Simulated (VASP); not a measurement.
# Lu2SeO2 (P-3m1) in VASP: a series of runs, part 2 of 2

VASP 6.6.1. The steps go on from the part before.

## 3. Single point, PBEsol

This run uses another cell than the first one, of 15.88 Å³/atom.

INCAR reads:

```
ALGO = Normal
EDIFF = 1E-6
ENCUT = 520
GGA = PS
ISIF = 2
ISMEAR = 0
LASPH = T
LCHARG = F
LREAL = F
LWAVE = F
NBANDS = 42
NELM = 100
PREC = Accurate
SIGMA = 0.01
```

KPOINTS reads:

```
k-points
0
Gamma
  6 6 4
```

POSCAR reads:

```
Lu2SeO2
1.0
    3.7164210518      0.0000000000      0.0000000000
   -1.8582105259      3.2185150420      0.0000000000
    0.0000000000      0.0000000000      6.6371966451
Lu Se O
2 1 2
Direct
    0.3333333333      0.6666666667      0.2909357036
    0.6666666667      0.3333333333      0.7090642964
    0.0000000000      0.0000000000      0.0000000000
    0.3333333333      0.6666666667      0.6263368109
    0.6666666667      0.3333333333      0.3736631891
```

Potentials or basis: VASP PAW PBE potentials, release 64 (Lu, Se, O).

The run is started by

```console
$ cat potpaw_PBE.64/Lu/POTCAR potpaw_PBE.64/Se/POTCAR potpaw_PBE.64/O/POTCAR > POTCAR
$ mpirun -np 1 vasp_std > vasp.out
```

Run time: 86 s. Hardware: 1 thread of Intel Xeon Platinum 8488C (Sapphire Rapids), shared host; peak memory 0.24 GiB.

The run converged. Its results:

```yaml
Free_energy: -39.6151 eV
Pressure: 0.8 GPa
Largest_force: 0.084 eV/Å
Band_gap_on_the_k_mesh: 1.96 eV (least direct gap 2.05 eV)
```

Forces in eV/Å, atoms in the order of the input:
```
Lu   0.000  0.000 -0.084
Lu   0.000  0.000  0.084
Se   0.000  0.000  0.000
O    0.000  0.000  0.009
O    0.000  0.000 -0.009
```

Levels at points of the mesh, in eV from the valence-band top:
| k point | band 32 | band 33 | band 34 | band 35 | band 36 | band 37 |
| --- | --- | --- | --- | --- | --- | --- |
| (0.00, 0.00, 0.00) | -1.03 | -0.09 | -0.09 | 1.96 | 3.81 | 3.81 |
| (0.50, 0.00, 0.00) | -2.48 | -1.79 | -1.33 | 2.57 | 4.37 | 5.04 |
| (0.00, 0.00, 0.50) | -2.47 | 0.00 | 0.00 | 3.14 | 3.81 | 4.39 |
| (0.50, 0.00, 0.50) | -2.41 | -1.80 | -1.34 | 3.35 | 3.61 | 4.50 |

Caveat: the PAW data sets were made with another functional, which shifts forces and pressure a little; spin-orbit coupling is left out, which moves the levels of the heavy elements.

## 4. Relaxation of cell and atoms, PBEsol

This run uses another cell than the first one, of 15.90 Å³/atom.

INCAR reads:

```
PREC = Accurate ; ENCUT = 600
EDIFF = 1E-6 ; ISMEAR = 0
SIGMA = 0.01 ; LREAL = False
LASPH = True ; NELM = 60
ALGO = Normal ; ISIF = 3
LWAVE = False ; LCHARG = False
GGA = PS ; IBRION = 2
NSW = 50 ; EDIFFG = -0.05
```

KPOINTS reads:

```
regular mesh
0
Gamma
  6 6 4
```

POSCAR reads:

```
Lu2SeO2
1.0
    3.7160800000      0.0000000000      0.0000000000
   -1.8580400000      3.2182200000      0.0000000000
    0.0000000000      0.0000000000      6.6468400000
Lu Se O
2 1 2
Direct
    0.3333333333      0.6666666667      0.2932000000
    0.6666666667      0.3333333333      0.7068000000
    0.0000000000      0.0000000000      0.0000000000
    0.3333333333      0.6666666667      0.6251000000
    0.6666666667      0.3333333333      0.3749000000
```

The run is started by

```console
$ cat potpaw_PBE.64/Lu/POTCAR potpaw_PBE.64/Se/POTCAR potpaw_PBE.64/O/POTCAR > POTCAR
$ mpirun -np 1 vasp_std > vasp.out
```

It took 6.3 min on 1 thread of Intel Xeon Platinum 8488C (Sapphire Rapids), shared host; peak memory 0.27 GiB.

Results (log left out):

```
Free energy                           : -39.6222 eV
Relaxed volume                        : 15.96 Å³/atom
Relaxed cell                          : a = 3.721 Å, b = 3.721 Å, c = 6.653 Å, α = 90.00°, β = 90.00°, γ = 120.00°
Space group after relaxing (to 0.1 Å) : P-3m1 (No. 164)
Energy gained by relaxing             : 1.7 meV/atom
Ionic steps                           : 4
Pressure after relaxing               : 0.0 GPa
Largest force after relaxing          : 0.037 eV/Å
Band gap on the k mesh                : 1.98 eV (least direct gap 2.07 eV)
```

Forces in eV/Å, atoms in the order of the input:
```
Lu   0.000  0.000  0.014
Lu   0.000  0.000 -0.014
Se   0.000  0.000  0.000
O    0.000  0.000  0.037
O    0.000  0.000 -0.037
```

Stress tensor (GPa, compression positive):
```
 0.05  0.00  0.00
 0.00  0.05  0.00
 0.00  0.00 -0.10
```

Step by step:
| step | energy change (eV) | largest force (eV/Å) | pressure (GPa) | volume (Å³) |
| --- | --- | --- | --- | --- |
| 1 | 0.0000 | 0.3965 | 1.04 | 79.49 |
| 2 | -0.0040 | 0.1166 | -1.47 | 80.68 |
| 3 | -0.0070 | 0.0817 | -0.53 | 80.20 |
| 4 | -0.0084 | 0.0372 | 0.00 | 79.79 |

Final structure:
```yaml
crystal:
  lattice:
    - [3.72132, 0.00000, 0.00000]
    - [-1.86066, 3.22276, 0.00000]
    - [0.00000, 0.00000, 6.65328]
  atoms:
    - { symbol: Lu, position: [0.33333, 0.66667, 0.29054] }
    - { symbol: Lu, position: [0.66667, 0.33333, 0.70946] }
    - { symbol: Se, position: [0.00000, 0.00000, 0.00000] }
    - { symbol: O, position: [0.33333, 0.66667, 0.62596] }
    - { symbol: O, position: [0.66667, 0.33333, 0.37404] }
```

Levels at points of the mesh, in eV from the valence-band top:
| k point | band 30 | band 31 | band 32 | band 33 | band 34 | band 35 | band 36 | band 37 | band 38 | band 39 |
| --- | --- | --- | --- | --- | --- | --- | --- | --- | --- | --- |
| (0.00, 0.00, 0.00) | -3.42 | -3.35 | -1.01 | -0.09 | -0.09 | 1.98 | 3.83 | 3.83 | 4.18 | 5.49 |
| (0.50, 0.00, 0.00) | -3.09 | -2.60 | -2.45 | -1.78 | -1.32 | 2.58 | 4.37 | 5.05 | 5.05 | 5.06 |
| (0.00, 0.00, 0.50) | -3.37 | -2.56 | -2.46 | 0.00 | 0.00 | 3.14 | 3.83 | 4.40 | 4.40 | 4.60 |
| (0.50, 0.00, 0.50) | -3.12 | -2.45 | -2.39 | -1.78 | -1.33 | 3.37 | 3.61 | 4.53 | 4.56 | 5.29 |

Caveat: the PAW data sets were made with another functional, which shifts forces and pressure a little; spin-orbit coupling is left out, which moves the levels of the heavy elements; the relaxation stopped at a loose force limit of 0.05 eV/Å, so its end isn't a converged minimum. A k mesh can miss the band edges.

## 5. Relaxation of cell and atoms, PBEsol, target pressure 2 GPa, at which the enthalpy is minimised

This run uses another cell than the first one, of 15.90 Å³/atom.

INCAR reads:

```
PREC = Accurate ; ENCUT = 600
EDIFF = 1E-7 ; ISMEAR = 0
SIGMA = 0.01 ; LREAL = F
LASPH = T ; NELM = 60
ALGO = Normal ; ISIF = 3
LWAVE = F ; LCHARG = F
GGA = PS ; IBRION = 2
NSW = 50 ; EDIFFG = -0.05
PSTRESS = 20.0
```

KPOINTS is that of step 4.

POSCAR is that of step 4.

The run is started by

```console
$ cat potpaw_PBE.64/Lu/POTCAR potpaw_PBE.64/Se/POTCAR potpaw_PBE.64/O/POTCAR > POTCAR
$ mpirun -np 1 vasp_std > vasp.out
```

Run time: 9.6 min. Hardware: 1 thread of Intel Xeon Platinum 8488C (Sapphire Rapids), shared host; peak memory 0.26 GiB.

It converged, with:

```
Free energy                                                : -39.6154 eV
Relaxed volume                                             : 15.73 Å³/atom
Relaxed cell                                               : a = 3.703 Å, b = 3.703 Å, c = 6.622 Å, α = 90.00°, β = 90.00°, γ = 120.00°
Space group after relaxing (to 0.1 Å)                      : P-3m1 (No. 164)
Energy change on relaxing (the run minimises the enthalpy) : -0.3 meV/atom
Ionic steps                                                : 5
Pressure after relaxing                                    : 1.9 GPa
Largest force after relaxing                               : 0.045 eV/Å
Band gap on the k mesh                                     : 2.02 eV (least direct gap 2.12 eV)
```

Forces in eV/Å, atoms in the order of the input:
```
Lu   0.000  0.000  0.023
Lu   0.000  0.000 -0.023
Se   0.000  0.000  0.000
O    0.000  0.000  0.045
O    0.000  0.000 -0.045
```

Stress tensor (GPa, compression positive):
```
1.95 0.00 0.00
0.00 1.95 0.00
0.00 0.00 1.77
```

Step by step:
| step | energy change (eV) | largest force (eV/Å) | pressure (GPa) | volume (Å³) |
| --- | --- | --- | --- | --- |
| 1 | 0.0000 | 0.3963 | 1.07 | 79.49 |
| 2 | 0.0017 | 0.0775 | 2.38 | 78.44 |
| 3 | 0.0020 | 0.0776 | 2.39 | 78.41 |
| 4 | -0.0029 | 0.0599 | 1.67 | 78.76 |
| 5 | -0.0016 | 0.0447 | 1.89 | 78.65 |

Final structure:
```yaml
crystal:
  lattice:
    - [3.70329, 0.00000, 0.00000]
    - [-1.85164, 3.20714, 0.00000]
    - [0.00000, 0.00000, 6.62197]
  atoms:
    - { symbol: Lu, position: [0.33333, 0.66667, 0.28983] }
    - { symbol: Lu, position: [0.66667, 0.33333, 0.71017] }
    - { symbol: Se, position: [0.00000, 0.00000, 0.00000] }
    - { symbol: O, position: [0.33333, 0.66667, 0.62617] }
    - { symbol: O, position: [0.66667, 0.33333, 0.37383] }
```

Levels at points of the mesh, in eV from the valence-band top:
```
           k point  band 30  band 31  band 32  band 33  band 34  band 35  band 36  band 37  band 38  band 39
(0.00, 0.00, 0.00)    -3.39    -3.30    -1.00    -0.09    -0.09     2.02     3.83     3.83     4.24     5.54
(0.50, 0.00, 0.00)    -3.10    -2.59    -2.44    -1.78    -1.35     2.59     4.41     5.09     5.10     5.12
(0.00, 0.00, 0.50)    -3.35    -2.54    -2.45     0.00     0.00     3.15     3.91     4.40     4.40     4.64
(0.50, 0.00, 0.50)    -3.09    -2.44    -2.41    -1.78    -1.36     3.41     3.61     4.57     4.62     5.36
```

Caveat: the cell is relaxed towards a set pressure, so the run minimises the enthalpy, not the energy; the PAW data sets were made with another functional, which shifts forces and pressure a little; spin-orbit coupling is left out, which moves the levels of the heavy elements; the relaxation stopped at a loose force limit of 0.05 eV/Å, so its end isn't a converged minimum.

## 6. Summary

```csv
task,cell,cutoff (eV),gap on the mesh (eV),pressure (GPa),largest force (eV/Å)
single point,"a = 3.698, b = 3.698, c = 6.602 Å, angles 90.0, 90.0, 120.0°, 5 atoms, atomic positions A",520,2.00,2.9,0.08
single point,"a = 3.716, b = 3.716, c = 6.637 Å, angles 90.0, 90.0, 120.0°, 5 atoms, atomic positions B",520,1.96,0.8,0.08
relaxation of cell and atoms,"relaxed from a = 3.716, b = 3.716, c = 6.647 Å, angles 90.0, 90.0, 120.0°, 5 atoms, atomic positions C",600,1.98,0.0,0.04
relaxation of cell and atoms,"relaxed to 2 GPa from a = 3.716, b = 3.716, c = 6.647 Å, angles 90.0, 90.0, 120.0°, 5 atoms, atomic positions C",600,2.02,1.9,0.04
```

Alike in all rows: level PBEsol; potentials or basis VASP PAW PBE potentials, release 64 (Lu, Se, O); no spin polarisation; k mesh 6 × 6 × 4; smearing gaussian 0.01 eV.

Caveats: the PAW data sets were made with another functional, which shifts forces and pressure a little; spin-orbit coupling is left out, which moves the levels of the heavy elements; the relaxation stopped at a loose force limit of 0.05 eV/Å, so its end isn't a converged minimum (at least some runs); the cell is relaxed towards a set pressure, so the run minimises the enthalpy, not the energy (at least some runs).

Total energies depend on the potentials used, so only differences within one code and one set of settings carry meaning.
